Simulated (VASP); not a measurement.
# CoS (P4/nmm) in VASP: notebook

CoS is run at these levels: PBEsol+D3(BJ); tasks: single point.

Program: VASP 6.6.1. These are calculated values, not measurements. Logs are shortened: lines on timing, memory, paths and dates and some standing lists are left out, and cuts for length are marked.

### Step 1. The cell of the first run

The structure is tetragonal, space group P4/nmm (No. 129). Conventional cell: a = 3.623 Å, b = 3.623 Å, c = 5.013 Å, α = 90.00°, β = 90.00°, γ = 90.00°. Within 2.9 Å of Co (site symmetry -4m2) lie 4 S at 2.16 Å and 4 Co at 2.56 Å. Within 2.9 Å of S (site symmetry 4mm) lie 4 Co at 2.16 Å.

### Step 2. Single point, PBEsol+D3(BJ), collinear spin, ferromagnetic start

Input file INCAR:

```
ALGO = Normal ; EDIFF = 1E-6
ENCUT = 520 ; GGA = PS
ISIF = 2 ; ISMEAR = -1
ISPIN = 2 ; IVDW = 12
LASPH = True ; LCHARG = False
LMAXMIX = 4 ; LORBIT = 11
LREAL = False ; LWAVE = False
MAGMOM = 2.5 2.5 0 0 ; NBANDS = 27
NELM = 150 ; PREC = Accurate
SIGMA = 0.3
```

Input file KPOINTS:

```
k-points
0
Gamma
  6 6 5
```

Input file POSCAR:

```
CoS
1.0
    3.6233750000      0.0000000000      0.0000000000
    0.0000000000      3.6233750000      0.0000000000
    0.0000000000      0.0000000000      5.0128860000
Co S
2 2
Direct
    0.0000000000      0.0000000000      0.0000000000
    0.5000000000      0.5000000000      0.0000000000
    0.5000000000      0.0000000000      0.7650950000
    0.0000000000      0.5000000000      0.2349050000
```

Potentials or basis: VASP PAW PBE potentials, release 64 (Co, S).

Started as:

```sh
$ cat potpaw_PBE.64/Co/POTCAR potpaw_PBE.64/S/POTCAR > POTCAR
$ mpirun -np 1 vasp_std > vasp.out
```

OUTCAR:

```text
EDIFF = 1E-6
   ENCUT = 520
   GGA = PS
   ISIF = 2
   ISMEAR = -1
   ISPIN = 2
   IVDW = 12
   LASPH = True
   LORBIT = 11
   LREAL = False
   NELM = 150
   PREC = Accurate
 IVDW          = 12

 ion  position               nearest neighbor table
   1  0.000  0.000  0.000-   3 2.16   4 2.16   4 2.16   3 2.16   2 2.56   2 2.56   2 2.56   2 2.56

   2  0.500  0.500  0.000-   3 2.16   4 2.16   3 2.16   4 2.16   1 2.56   1 2.56   1 2.56   1 2.56

   3  0.500  0.000  0.765-   1 2.16   2 2.16   2 2.16   1 2.16
   4  0.000  0.500  0.235-   1 2.16   2 2.16   1 2.16   2 2.16

  LATTYP: Found a simple tetragonal cell.
 ALAT       =     3.6233750000
 C/A-ratio  =     1.3834852865

  Lattice vectors:

 A1 = (   3.6233750000,   0.0000000000,   0.0000000000)
 A2 = (   0.0000000000,   3.6233750000,   0.0000000000)
 A3 = (   0.0000000000,   0.0000000000,   5.0128860000)

Analysis of symmetry for initial positions (statically):
=====================================================================
 Subroutine PRICEL returns:
 Original cell was already a primitive cell.

 Routine SETGRP: Setting up the symmetry group for a
 simple tetragonal supercell.

 Subroutine GETGRP returns: Found 16 space group operations
 (whereof  8 operations were pure point group operations)
 out of a pool of 16 trial point group operations.

The static configuration has the point symmetry D_2d.
 The point group associated with its full space group is D_4h.

Analysis of symmetry for dynamics (positions and initial velocities):
=====================================================================
 Subroutine PRICEL returns:
 Original cell was already a primitive cell.

 Routine SETGRP: Setting up the symmetry group for a
 simple tetragonal supercell.

 Subroutine GETGRP returns: Found 16 space group operations
 (whereof  8 operations were pure point group operations)
 out of a pool of 16 trial point group operations.

The dynamic configuration has the point symmetry D_2d.
 The point group associated with its full space group is D_4h.

Analysis of structural, dynamic, and magnetic symmetry:
=====================================================================
 Subroutine PRICEL returns:
 Original cell was already a primitive cell.

 Routine SETGRP: Setting up the symmetry group for a
 simple tetragonal supercell.

 Subroutine GETGRP returns: Found 16 space group operations
[... 133 lines left out ...]
   GGA     = PS    functional components
   LHFCALC =     F    Hartree Fock is set to
   AEXX    =    0.0000 exact exchange contribution
   IVDW    =    12    specifies the selected vdW correction
   LEPSILON=     F    determine dielectric tensor
   LRPA    =     F    only Hartree local field effects (RPA)
 spin polarized calculation
  energy-cutoff  :      520.00
  volume of cell :       65.81
 maximum number of plane-waves:      1799
 NGX is ok and might be reduce to    28
   NGX = 13   NGY = 13   NGZ = 19

 number of electron      30.0000011 magnetization       0.0010378

 Free energy of the ion-electron system (eV)
  ---------------------------------------------------
  ext. energy  EPLUGINS =         0.00000000
  ---------------------------------------------------
  free energy    TOTEN  =       -26.69649369 eV

  energy without entropy =      -25.66180667  energy(sigma->0) =      -26.17915018

 E-fermi :   6.2651     XC(G=0): -10.5606

 val. band max:        6.2644895412   @ k =   0.1667   0.1667   0.2000
 cond. band min:       6.2730919180   @ k =   0.3333   0.1667   0.0000
 fundamental gap:      0.0086023768
 Fermi energy:         6.2650983341

 spin component 1

 k-point     1 :       0.0000    0.0000    0.0000
  band No.  band energies     occupation
      1      -9.0900      1.00000
      2      -7.4292      1.00000
      3      -0.1681      1.00000
      4       1.0658      1.00000
      5       1.1525      1.00000
      6       1.1525      1.00000
[... 709 lines left out ...]
     26      15.9242      0.00000
     27      20.0154      0.00000

 [... further k-points ...]

 spin component 2

 k-point     1 :       0.0000    0.0000    0.0000
  band No.  band energies     occupation
      1      -9.0900      1.00000
      2      -7.4292      1.00000
      3      -0.1680      1.00000
      4       1.0659      1.00000
      5       1.1527      1.00000
      6       1.1527      1.00000
[... 709 lines left out ...]
     26      15.9244      0.00000
     27      20.0048      0.00000

 [... further k-points ...]

------------------------ aborting loop because EDIFF is reached ----------------------------------------

 Edisp (eV)   -1.07404

 E8    (eV) :    -0.6625

  FORCE on cell =-STRESS in cart. coord.  units (eV):
  Direction    XX          YY          ZZ          XY          YZ          ZX
  --------------------------------------------------------------------------------------
  -------------------------------------------------------------------------------------
  Total      -1.88904    -1.88904    -0.74396     0.00000     0.00000     0.00000
  in kB     -45.98713   -45.98713   -18.11104     0.00000     0.00000     0.00000
  external pressure =      -36.70 kB  Pullay stress =        0.00 kB

 VOLUME and BASIS-vectors are now :
 -----------------------------------------------------------------------------
  energy-cutoff  :      520.00
  volume of cell :       65.81
      direct lattice vectors                 reciprocal lattice vectors
     3.623375000  0.000000000  0.000000000     0.275985787  0.000000000  0.000000000
     0.000000000  3.623375000  0.000000000     0.000000000  0.275985787  0.000000000
     0.000000000  0.000000000  5.012886000     0.000000000  0.000000000  0.199485885

 POSITION                                       TOTAL-FORCE (eV/Angst)
 -----------------------------------------------------------------------------------
      0.00000      0.00000      0.00000        -0.000000      0.000000      0.000000
      1.81169      1.81169      0.00000         0.000000     -0.000000      0.000000
      1.81169      0.00000      3.83533        -0.000000      0.000000     -0.308961
      0.00000      1.81169      1.17755        -0.000000      0.000000      0.308961
 -----------------------------------------------------------------------------------
    total drift:                                0.000000      0.000000     -0.000000

  FREE ENERGIE OF THE ION-ELECTRON SYSTEM (eV)
  ---------------------------------------------------
  free  energy   TOTEN  =       -27.7705362619 eV

  energy  without entropy=      -26.7358492440  energy(sigma->0) =      -27.25319275

 total charge

# of ion       s       p       d       tot
------------------------------------------
    1        0.455   0.603   7.498   8.556
    2        0.455   0.603   7.498   8.556
    3        1.342   2.308   0.000   3.650
    4        1.342   2.308   0.000   3.650
--------------------------------------------------
tot          3.594   5.822  14.996  24.412

 magnetization (x)

# of ion       s       p       d       tot
------------------------------------------
    1        0.000   0.000   0.000   0.000
    2        0.000   0.000   0.000   0.000
    3       -0.000  -0.000   0.000  -0.000
    4       -0.000  -0.000   0.000  -0.000
--------------------------------------------------
tot          0.000   0.000   0.001   0.001
```

stdout:

```text
POSCAR found type information on POSCAR CoS
 POSCAR found :  2 types and       4 ions
 scaLAPACK will be used
 -----------------------------------------------------------------------------
|                                                                             |
|                                                                             |
|     You enforced a specific xc type in the INCAR file but a different       |
|     I HOPE YOU KNOW WHAT YOU ARE DOING!                                     |
|                                                                             |
 -----------------------------------------------------------------------------

 LDA part: xc-table for (Slater+PW92), standard interpolation
 POSCAR, INCAR and KPOINTS ok, starting setup
 FFT: planning ... GRIDC
 FFT: planning ... GRID_SOFT
 FFT: planning ... GRID
 WAVECAR not read
 entering main loop
```

Wall time 1.9 min (1 thread of Oxide Virtual Turin-like, shared host); peak memory 0.21 GiB.

Results:

```yaml
Free_energy: -27.7705 eV
Pressure: -3.7 GPa
Largest_force: 0.309 eV/Å
Band_gap_on_the_k_mesh: zero (filled and empty bands overlap)
Net_moment: 0.00 μB per cell
Valence_electrons_inside_the_program's_atomic_spheres: Co 8.56; S 3.65
Dispersion_energy_per_atom: -0.269 eV
```

Forces on the atoms (eV/Å):
```
Co   0.000  0.000  0.000
Co   0.000  0.000  0.000
S    0.000  0.000 -0.309
S    0.000  0.000  0.309
```

Stress tensor (GPa, compression positive):
```
-4.60  0.00  0.00
 0.00 -4.60  0.00
 0.00  0.00 -1.81
```

Caveat: the cell stands under tension; so wide a smearing shifts energies and pressures; the moments typed at the start vanished in this run; the PAW data sets were made with another functional, which shifts forces and pressure a little. With open d or f shells a metallic result of PBEsol can be an artefact of self-interaction; +U or a hybrid may open a gap.

### Step 3. Single point, PBEsol+D3(BJ), collinear spin, ferromagnetic start

Input file INCAR:

```
  PREC = Accurate
  ENCUT = 520
  EDIFF = 1E-6
  ISMEAR = -1
  SIGMA = 0.3
  LREAL = False
  LASPH = True
  NELM = 150
  ALGO = Normal
  ISIF = 2
  LWAVE = False
  LCHARG = False
  ISPIN = 2
  MAGMOM = 2.5 2.5 0 0
  LORBIT = 11
  LMAXMIX = 4
  GGA = PS
  IVDW = 12
  NBANDS = 27
```

Input file KPOINTS:

```
regular mesh
0
Gamma
  8 8 6
```

POSCAR is that of step 2.

Potentials or basis: VASP PAW PBE potentials, release 64 (Co, S).

Started as:

```sh
$ cat potpaw_PBE.64/Co/POTCAR potpaw_PBE.64/S/POTCAR > POTCAR
$ mpirun -np 1 vasp_std > vasp.out
```

Wall time 4.5 min (1 thread of Oxide Virtual Turin-like, shared host); peak memory 0.27 GiB.

It converged, with:

```yaml
Free_energy: -27.7716 eV
Pressure: -3.7 GPa
Largest_force: 0.312 eV/Å
Band_gap_on_the_k_mesh: zero (filled and empty bands overlap)
Net_moment: 0.00 μB per cell
Valence_electrons_inside_the_program's_atomic_spheres: Co 8.56; S 3.65
Dispersion_energy_per_atom: -0.269 eV
```

Forces in eV/Å, atoms in the order of the input:
```
Co   0.000  0.000  0.000
Co   0.000  0.000  0.000
S    0.000  0.000 -0.312
S    0.000  0.000  0.312
```

Stress tensor (GPa, compression positive):
```
-4.63  0.00  0.00
 0.00 -4.63  0.00
 0.00  0.00 -1.80
```

Levels at points of the mesh, in eV from the Fermi level:
Spin up:
```tsv
k point	band 13	band 14	band 15	band 16	band 17	band 18
(0.00, 0.00, 0.00)	-0.68	-0.68	-0.26	1.11	1.93	1.93
(0.50, 0.00, 0.00)	-1.46	-1.46	0.45	0.45	0.98	0.98
(0.50, 0.50, 0.00)	-1.34	-1.34	-1.01	-1.01	0.00	0.00
(0.00, 0.00, 0.50)	-0.57	-0.57	-0.26	0.73	1.54	1.54
(0.50, 0.00, 0.50)	-1.66	-1.66	1.07	1.07	1.10	1.10
(0.50, 0.50, 0.50)	-1.48	-1.48	-1.34	-1.34	0.09	0.09
```
Spin down:
| k point | band 11 | band 12 | band 13 | band 14 | band 15 | band 16 | band 17 | band 18 | band 19 | band 20 |
| --- | --- | --- | --- | --- | --- | --- | --- | --- | --- | --- |
| (0.00, 0.00, 0.00) | -1.12 | -0.92 | -0.68 | -0.68 | -0.26 | 1.11 | 1.93 | 1.93 | 3.41 | 4.40 |
| (0.50, 0.00, 0.00) | -2.22 | -2.22 | -1.46 | -1.46 | 0.45 | 0.45 | 0.98 | 0.98 | 5.86 | 5.86 |
| (0.50, 0.50, 0.00) | -2.66 | -2.66 | -1.34 | -1.34 | -1.01 | -1.01 | 0.00 | 0.00 | 4.91 | 4.91 |
| (0.00, 0.00, 0.50) | -1.13 | -0.88 | -0.57 | -0.57 | -0.26 | 0.73 | 1.54 | 1.54 | 5.00 | 5.39 |
| (0.50, 0.00, 0.50) | -2.08 | -2.08 | -1.66 | -1.66 | 1.07 | 1.07 | 1.10 | 1.10 | 4.95 | 4.95 |
| (0.50, 0.50, 0.50) | -2.42 | -2.42 | -1.48 | -1.48 | -1.34 | -1.34 | 0.09 | 0.09 | 6.53 | 6.53 |

Caveat: the cell stands under tension; so wide a smearing shifts energies and pressures; the moments typed at the start vanished in this run; the PAW data sets were made with another functional, which shifts forces and pressure a little.
